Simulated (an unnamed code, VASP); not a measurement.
This is a calculation of Zn3Sb for VASP 6.6.1.

File INCAR:

```
SYSTEM = Zn3Sb
ALGO = Normal ; EDIFF = 1E-7
ENCUT = 520 ; GGA = PE
ISIF = 2 ; ISMEAR = -1
LASPH = .TRUE. ; LCHARG = .FALSE.
LREAL = .FALSE. ; LWAVE = .FALSE.
NBANDS = 28 ; NELM = 80
PREC = Accurate ; SIGMA = 0.05
```

File KPOINTS:

```
k-points
0
G
  9 9 9
  0 0 0
```

The input POSCAR:

```
Zn3Sb
1.0
   -2.0724912000      2.0724912000      4.2706059700
    2.0724912000     -2.0724912000      4.2706059700
    2.0724912000      2.0724912000     -4.2706059700
Sb Zn
1 3
Direct
    0.0019050000      0.0049200000      0.0022850000
    0.4938690000      0.4979730000     -0.0070780000
    0.2522480000      0.7429160000      0.4942130000
    0.7509090000      0.2535380000      0.4978900000
```

Potentials or basis: VASP PAW PBE potentials, release 64 (Sb, Zn).

Command:

```console
$ cat potpaw_PBE.64/Sb/POTCAR potpaw_PBE.64/Zn/POTCAR > POTCAR
$ mpirun -np 1 vasp_std > vasp.out
```

Task: Set up the same calculation for the unnamed code. Potentials there: unnamed-code PAW.

Result: As run (the cutoff follows the program's own potentials):

input.yaml

```yaml
crystal:
  lattice:
    - [-2.0724912, 2.0724912, 4.27060597]
    - [2.0724912, -2.0724912, 4.27060597]
    - [2.0724912, 2.0724912, -4.27060597]
  atoms:
    - { symbol: Sb, position: [0.001905, 0.00492, 0.002285] }
    - { symbol: Zn, position: [0.493869, 0.497973, -0.007078] }
    - { symbol: Zn, position: [0.252248, 0.742916, 0.494213] }
    - { symbol: Zn, position: [0.750909, 0.253538, 0.49789] }
hamiltonian:
  xc: pbe
  pseudopotentials: { kind: paw }
kpoints:
  mp_grid: { grid: [9, 9, 9] }
scf:
  occupations: { method: fermi_dirac, width: 0.05 }
output:
  forces: true
  stress: true
  eigenvalues: true
```

Potentials or basis: unnamed-code PAW.

Run with:

```console
$ dft run input.yaml --threads 2 --pin off --max-ram 5120MiB --backend cpu --events-out ev --progress --plain --runs-dir out
```

Both were run:

|  | VASP | unnamed code | unnamed code less VASP |
| --- | --- | --- | --- |
| gap on the k mesh at the Fermi level (eV) | none | none | - |
| pressure (GPa) | 2.9 | 2.7 | -0.17 |
| largest component of the traceless stress (GPa) | 0.24 | 0.24 | 0.000 |
| rms of the force components (eV/Å) | 0.037 | 0.036 | -0.0009 |

Atom by atom the forces differ by 0.001 eV/Å (rms over components). A gap of «none» marks a metal or a gap that the smearing closes. The two sets of potentials don't hold the same shells in valence.

Spin-orbit coupling is left out, which matters for the levels of Sb.

Time and hardware:

|  | VASP | unnamed code |
| --- | --- | --- |
| wall time | not given | 72 s |
| run on | 1 core | 2 threads |
| processor | Intel Xeon Platinum 8375C (Ice Lake) | Intel Xeon at 2.5 GHz (Skylake/Cascade Lake) |
| launch command | `mpirun -np 1 vasp_std > vasp.out` | `dft run input.yaml --threads 2 --pin off --max-ram 5120MiB --backend cpu --events-out ev --progress --plain --runs-dir out` |

Each run was timed once on a host shared with other jobs, which can slow it. A run may also have computed things that aren't shown. The unnamed code was a development build. These times show the scale of the cost.
